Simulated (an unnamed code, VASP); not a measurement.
**LaTe in VASP and in the unnamed code**

INCAR

```
  PREC = Accurate
  ENCUT = 600
  EDIFF = 1E-6
  ISMEAR = -1
  SIGMA = 0.05
  LREAL = F
  LASPH = T
  NELM = 80
  ALGO = Normal
  ISIF = 3
  LWAVE = F
  LCHARG = F
  GGA = PE
  IVDW = 12
  IBRION = 2
  NSW = 60
  EDIFFG = -0.005
```

File KPOINTS:

```
regular mesh
0
Gamma
  7 7 7
```

File POSCAR:

```
LaTe
1.0
    0.0000000000      3.2180000000      3.2180000000
    3.2180000000      0.0000000000      3.2180000000
    3.2180000000      3.2180000000      0.0000000000
La Te
1 1
Direct
    0.0000000000      0.0000000000      0.0000000000
    0.5000000000      0.5000000000      0.5000000000
```

File input.yaml:

```yaml
crystal:
  lattice:
    - [0.0, 3.218, 3.218]
    - [3.218, 0.0, 3.218]
    - [3.218, 3.218, 0.0]
  atoms:
    - { symbol: La, position: [0.0, 0.0, 0.0] }
    - { symbol: Te, position: [0.5, 0.5, 0.5] }
hamiltonian:
  xc: pbe
  pseudopotentials: { kind: paw }
  dispersion: d3bj
kpoints:
  mp_grid: { grid: [7, 7, 7] }
scf:
  occupations: { method: fermi_dirac, width: 0.05 }
output:
  forces: true
  stress: true
  eigenvalues: true
relax:
  f_tol: 0.01
  max_steps: 40
  cell: { stress_tol: 0.05 }
```

Alike in both runs: task relaxation of cell and atoms; functional PBE; dispersion D3(BJ); k mesh 7 × 7 × 7; occupations fermi-dirac, width 0.05 eV; no spin polarisation.

|  | VASP | unnamed code |
| --- | --- | --- |
| version | VASP 6.6.1 | unnamed code |
| potentials or method | VASP PAW PBE potentials, release 64 (La, Te) | unnamed-code PAW |
| plane-wave cutoff (eV) | 600 | 420 |
| valence electrons in the cell | 17 | 27 |

```tsv
	VASP	unnamed code	unnamed code less VASP
gap on the k mesh at the Fermi level, each at its own relaxed structure (eV)	none	none	-
relaxed volume (Å³/atom)	32.79	32.85	+0.061
relaxed cell length with the largest relative difference (Å)	4.526	4.529	+0.0028
energy change over the relaxation (meV/atom)	-2	-1	+0.3
```

A gap of «none» marks a metal or a gap that the smearing closes. The two sets of potentials don't hold the same shells in valence.

Caveats: pairwise dispersion overbinds metals, which lowers pressure and volume; the plane-wave basis is chosen anew once the cell has moved, so the energies of steps on either side of that aren't comparable (unnamed code). Spin-orbit coupling is left out, which matters for the levels of La, Te.

Cost of the runs:

- unnamed code: 2.9 s of wall time on 2 threads of an Intel Xeon Platinum 8488C (Sapphire Rapids), started by `dft run input.yaml --threads 2 --pin off --max-ram 5632MiB --backend cpu --events-out ev --progress --plain --runs-dir out`.

Each run was timed once on a shared host, so it is rough. The unnamed code's time covers its whole relaxation, of 4 steps. The unnamed code was a development build. These times show the scale of the cost.
